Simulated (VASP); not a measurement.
# LuAs (Fm-3m) in VASP: a series of runs, part 3 of 3

VASP 6.6.1. The steps go on from the part before.

## Step 4: Single point, r2SCAN

Contents of POSCAR:

```
LuAs
1.0
    0.0000000000      2.8381907470      2.8381907470
    2.8381907470      0.0000000000      2.8381907470
    2.8381907470      2.8381907470      0.0000000000
Lu As
1 1
Direct
    0.5000000000      0.5000000000      0.5000000000
    0.0000000000      0.0000000000      0.0000000000
```

Contents of INCAR.step1:

```
PREC     = Accurate       # precision mode
ENCUT    = 520            # plane-wave cutoff, eV
ISMEAR   = 0              # smearing method
SIGMA    = 0.1            # smearing width, eV
LREAL    = F              # projectors in reciprocal space
LASPH    = T              # aspherical terms in the spheres
NELM     = 100            # most SCF steps
NBANDS   = 22             # bands
GGA      = PE             # functional
ALGO     = Normal         # electronic algorithm
EDIFF    = 1E-4           # SCF threshold, eV
LWAVE    = T              # write WAVECAR
LCHARG   = F              # write CHGCAR
```

Contents of INCAR.step2:

```
PREC     = Accurate       # precision mode
ENCUT    = 520            # plane-wave cutoff, eV
EDIFF    = 1E-7           # SCF threshold, eV
ISMEAR   = 0              # smearing method
SIGMA    = 0.1            # smearing width, eV
LREAL    = F              # projectors in reciprocal space
LASPH    = T              # aspherical terms in the spheres
NELM     = 100            # most SCF steps
ALGO     = Normal         # electronic algorithm
ISIF     = 2              # what is computed and relaxed
LWAVE    = F              # write WAVECAR
LCHARG   = F              # write CHGCAR
METAGGA  = R2SCAN         # meta-GGA
LMIXTAU  = T            
NBANDS   = 22             # bands
ISTART   = 1
```

Contents of KPOINTS:

```
Automatic mesh
0
Gamma
  12 12 12
```

Potentials or basis: VASP PAW PBE potentials, release 64 (Lu, As).

On the command line:

```console
$ cat potpaw_PBE.64/Lu/POTCAR potpaw_PBE.64/As/POTCAR > POTCAR
$ cp INCAR.step1 INCAR
$ mpirun -np 1 vasp_std > vasp.out
$ cp INCAR.step2 INCAR
$ mpirun -np 1 vasp_std > vasp.out
```

OUTCAR:

```text
PREC = Accurate
   ENCUT = 520
   EDIFF = 1E-7
   ISMEAR = 0
   LREAL = F
   LASPH = T
   NELM = 100
   ISIF = 2
   METAGGA = R2SCAN
   ISTART = 1

 ion  position               nearest neighbor table
   1  0.500  0.500  0.500-   2 2.84   2 2.84   2 2.84   2 2.84   2 2.84   2 2.84
   2  0.000  0.000  0.000-   1 2.84   1 2.84   1 2.84   1 2.84   1 2.84   1 2.84

  LATTYP: Found a face centered cubic cell.
 ALAT       =     5.6763814940

  Lattice vectors:

 A1 = (   0.0000000000,   2.8381907470,   2.8381907470)
 A2 = (   2.8381907470,   0.0000000000,   2.8381907470)
 A3 = (   2.8381907470,   2.8381907470,   0.0000000000)

Analysis of symmetry for initial positions (statically):
=====================================================================
 Subroutine PRICEL returns:
 Original cell was already a primitive cell.

 Routine SETGRP: Setting up the symmetry group for a
 face centered cubic supercell.

 Subroutine GETGRP returns: Found 48 space group operations
 (whereof 48 operations were pure point group operations)
 out of a pool of 48 trial point group operations.

The static configuration has the point symmetry O_h .

Analysis of symmetry for dynamics (positions and initial velocities):
=====================================================================
 Subroutine PRICEL returns:
 Original cell was already a primitive cell.

 Routine SETGRP: Setting up the symmetry group for a
 face centered cubic supercell.

 Subroutine GETGRP returns: Found 48 space group operations
 (whereof 48 operations were pure point group operations)
 out of a pool of 48 trial point group operations.

The dynamic configuration has the point symmetry O_h .

 Subroutine INISYM returns: Found 48 space group operations
 (whereof 48 operations are pure point group operations),
 and found     1 'primitive' translations

----------------------------------------------------------------------------------------

                                     Primitive cell

  volume of cell :      45.7251

  direct lattice vectors                    reciprocal lattice vectors
     0.000000000  2.838190747  2.838190747    -0.176168568  0.176168568  0.176168568
     2.838190747  0.000000000  2.838190747     0.176168568 -0.176168568  0.176168568
     2.838190747  2.838190747  0.000000000     0.176168568  0.176168568 -0.176168568

  length of vectors
     4.013807847  4.013807847  4.013807847     0.305132911  0.305132911  0.305132911

  position of ions in fractional coordinates (direct lattice)
     0.500000000  0.500000000  0.500000000
     0.000000000  0.000000000  0.000000000

  ion indices of the primitive-cell ions
   primitive index   ion index
                 1           1
                 2           2

----------------------------------------------------------------------------------------

 KPOINTS: Automatic mesh

Automatic generation of k-mesh.
 Grid dimensions read from file:
 generate k-points for:   12   12   12

 Generating k-lattice:

  Cartesian coordinates                     Fractional coordinates (reciprocal lattice)
    -0.014680714  0.014680714  0.014680714     0.083333333  0.000000000  0.000000000
     0.014680714 -0.014680714  0.014680714     0.000000000  0.083333333  0.000000000
     0.014680714  0.014680714 -0.014680714     0.000000000  0.000000000  0.083333333

  Length of vectors
     0.025427743  0.025427743  0.025427743

  Shift w.r.t. Gamma in fractional coordinates (k-lattice)
     0.000000000  0.000000000  0.000000000

 Subroutine IBZKPT returns following result:
 ===========================================

 Found     72 irreducible k-points:

 Following reciprocal coordinates:
            Coordinates               Weight
  0.000000  0.000000  0.000000      1.000000
  0.083333  0.000000  0.000000      8.000000
  0.166667  0.000000  0.000000      8.000000
  0.250000  0.000000  0.000000      8.000000
  0.333333  0.000000  0.000000      8.000000
  0.416667  0.000000  0.000000      8.000000
[... 16 lines left out ...]
  0.500000  0.166667  0.000000     24.000000
 -0.416667  0.166667  0.000000     24.000000
 [... further k-points ...]
   k-points           NKPTS =     72   k-points in BZ     NKDIM =     72   number of bands    NBANDS=     22
   number of dos      NEDOS =    301   number of ions     NIONS =      2
   total plane-waves  NPLWV =  27000
   dimension x,y,z NGX =    30 NGY =   30 NGZ =   30
   dimension x,y,z NGXF=    60 NGYF=   60 NGZF=   60
   ions per type =               1   1
   NGX,Y,Z   is equivalent  to a cutoff of  12.43, 12.43, 12.43 a.u.
   NGXF,Y,Z  is equivalent  to a cutoff of  24.85, 24.85, 24.85 a.u.
 SYSTEM =  unknown system
   PREC   = accura    normal or accurate (medium, high low for compatibility)
   ISTART =      1    job   : 0-new  1-cont  2-samecut
   ICHARG =      0    charge: 1-file 2-atom 10-const
   ISPIN  =      1    spin polarized calculation?
   LNONCOLLINEAR =      F non collinear calculations
   LSORBIT =      F    spin-orbit coupling
   LASPH  =      T    aspherical Exc in radial PAW
   ENCUT  =  520.0 eV  38.22 Ry    6.18 a.u.   7.46  7.46  7.46*2*pi/ulx,y,z
   NELM   =    100;   NELMIN=  2; NELMDL=  0     # of ELM steps
   EDIFF  = 0.1E-06   stopping-criterion for ELM
   LREAL  =      F    real-space projection
   EDIFFG = 0.1E-05   stopping-criterion for IOM
   NSW    =      0    number of steps for IOM
   IBRION =     -1    ionic relax: 0-MD 1-quasi-New 2-CG
   NFREE  =      0    steps in history (QN), initial steepest desc. (CG)
   ISIF   =      2    stress and relaxation
   ISYM   =      2    0-nonsym 1-usesym 2-fastsym
   POTIM  = 0.5000    time-step for ionic-motion
   TEBEG  =    0.0;   TEEND  =   0.0 temperature during run
   PSTRESS=    0.0 pullay stress
   NELECT =      30.0000    total number of electrons
   NUPDOWN=      -1.0000    fix difference up-down
   EMIN   =  10.00;   EMAX   =-10.00  energy-range for DOS
   EFERMI =   0.00;   METHOD = LEGACY
   ISMEAR =     0;   SIGMA  =   0.10  broadening in eV -4-tet -1-fermi 0-gaus
   EFERMI_NEDOS =   21; number of points for ismear=-14 and -15
   IALGO  =     38    algorithm
   IMIX   =      4    mixing-type and parameters
     AMIX     =   0.40;   BMIX     =  1.00
     AMIX_MAG =   1.60;   BMIX_MAG =  1.00
  volume/ion in A,a.u.               =      22.86       154.28
  Fermi-wavevector in a.u.,A,eV,Ry     =   1.422537  2.688206 27.532919  2.023612
  Thomas-Fermi vector in A             =   2.543231
   LORBIT       =      0    0 simple, 1 ext, 2 COOP (PROOUT), +10 PAW based schemes
   METAGGA = R2SCAN    functional components
   LHFCALC =     F    Hartree Fock is set to
   AEXX    =    0.0000 exact exchange contribution
   IVDW    =     0    specifies the selected vdW correction
   LEPSILON=     F    determine dielectric tensor
   LRPA    =     F    only Hartree local field effects (RPA)
 non-spin polarized calculation
 Gauss-broadening in eV      SIGMA  =   0.10
  energy-cutoff  :      520.00
  volume of cell :       45.73
 maximum number of plane-waves:      1248
 NGX is ok and might be reduce to    30
   NGX = 15   NGY = 15   NGZ = 15

 number of electron      30.0000006 magnetization

 Free energy of the ion-electron system (eV)
  ---------------------------------------------------
  ext. energy  EPLUGINS =         0.00000000
  ---------------------------------------------------
  free energy    TOTEN  =       -56.16751956 eV

  energy without entropy =      -56.16616251  energy(sigma->0) =      -56.16684104

 E-fermi :   3.7537     XC(G=0): -11.4385

 val. band max:        3.7473176076   @ k =   0.3333   0.3333   0.0000
 cond. band min:       3.7645168159   @ k =   0.0833   0.0833   0.0000
 fundamental gap:      0.0171992083
 Fermi energy:         3.7537337407

 k-point     1 :       0.0000    0.0000    0.0000
  band No.  band energies     occupation
      1     -54.1970      2.00000
      2     -24.1720      2.00000
      3     -24.1719      2.00000
      4     -24.1719      2.00000
      5      -8.4326      2.00000
      6      -1.4601      2.00000
[... 14 lines left out ...]
     21       7.7916      0.00000
     22      12.4349      0.00000

 k-point     2 :       0.0833    0.0000    0.0000
  band No.  band energies     occupation
      1     -54.1968      2.00000
      2     -24.1814      2.00000
      3     -24.1727      2.00000
      4     -24.1726      2.00000
      5      -8.3430      2.00000
      6      -1.4622      2.00000
[... 542 lines left out ...]
 k-point    24 :      -0.4167    0.1667    0.0000
  band No.  band energies     occupation
      1     -54.1928      2.00000
      2     -24.2952      2.00000
      3     -24.2072      2.00000
      4     -24.1880      2.00000
      5      -6.7210      2.00000
      6      -1.4486      2.00000
[... 14 lines left out ...]
     21      11.1346      0.00000
     22      13.4612      0.00000

 [... further k-points ...]
[... 5 lines left out ...]
  --------------------------------------------------------------------------------------
  -------------------------------------------------------------------------------------
  Total        0.1431035      0.1431035      0.1431035      0.0000000      0.0000000     -0.0000000
  in kB        5.0142513      5.0142513      5.0142513      0.0000000      0.0000000     -0.0000000
  external PRESSURE =       5.0142513 kB  Pullay stress =       0.0000000 kB

 VOLUME and BASIS-vectors are now :
 -----------------------------------------------------------------------------
  energy-cutoff  :      520.00
  volume of cell :       45.73
      direct lattice vectors                 reciprocal lattice vectors
     0.000000000  2.838190747  2.838190747    -0.176168568  0.176168568  0.176168568
     2.838190747  0.000000000  2.838190747     0.176168568 -0.176168568  0.176168568
     2.838190747  2.838190747  0.000000000     0.176168568  0.176168568 -0.176168568

 POSITION                                       TOTAL-FORCE (eV/Angst)
 -----------------------------------------------------------------------------------
      2.83819      2.83819      2.83819        -0.000000      0.000000      0.000000
      0.00000      0.00000      0.00000         0.000000     -0.000000     -0.000000
 -----------------------------------------------------------------------------------
    total drift:                                0.000000     -0.000000      0.000000

  FREE ENERGIE OF THE ION-ELECTRON SYSTEM (eV)
  ---------------------------------------------------
  free  energy   TOTEN  =       -56.1675195626 eV

  energy  without entropy=      -56.1661625107  energy(sigma->0) =      -56.16684104
```

It took 2.5 min on 1 thread of Intel Xeon 6975P-C (Granite Rapids), shared host; peak memory 0.23 GiB.

What came out:

| Quantity | Value |
| --- | --- |
| Free energy | -56.1675 eV |
| Pressure | 0.5 GPa |
| Band gap on the k mesh | none (metal or under the smearing width) |

Caveat: the PAW data sets were made with another functional, which shifts forces and pressure a little.

## Step 5: Overview

```tsv
cell	k mesh	smearing	gap on the mesh (eV)	pressure (GPa)
as given	6 × 6 × 6	gaussian 0.1 eV	none	0.6
cell and atoms relaxed tightly for response	12 × 12 × 12	fermi-dirac 0.15 eV	none	0.5
as given	12 × 12 × 12	gaussian 0.1 eV	none	0.5
```

Alike in all rows: task single point; level r2SCAN; potentials or basis VASP PAW PBE potentials, release 64 (Lu, As); no spin polarisation; cutoff (eV) 520.

Caveats: the PAW data sets were made with another functional, which shifts forces and pressure a little.

Absolute energies hang on the potentials; compare differences alone.
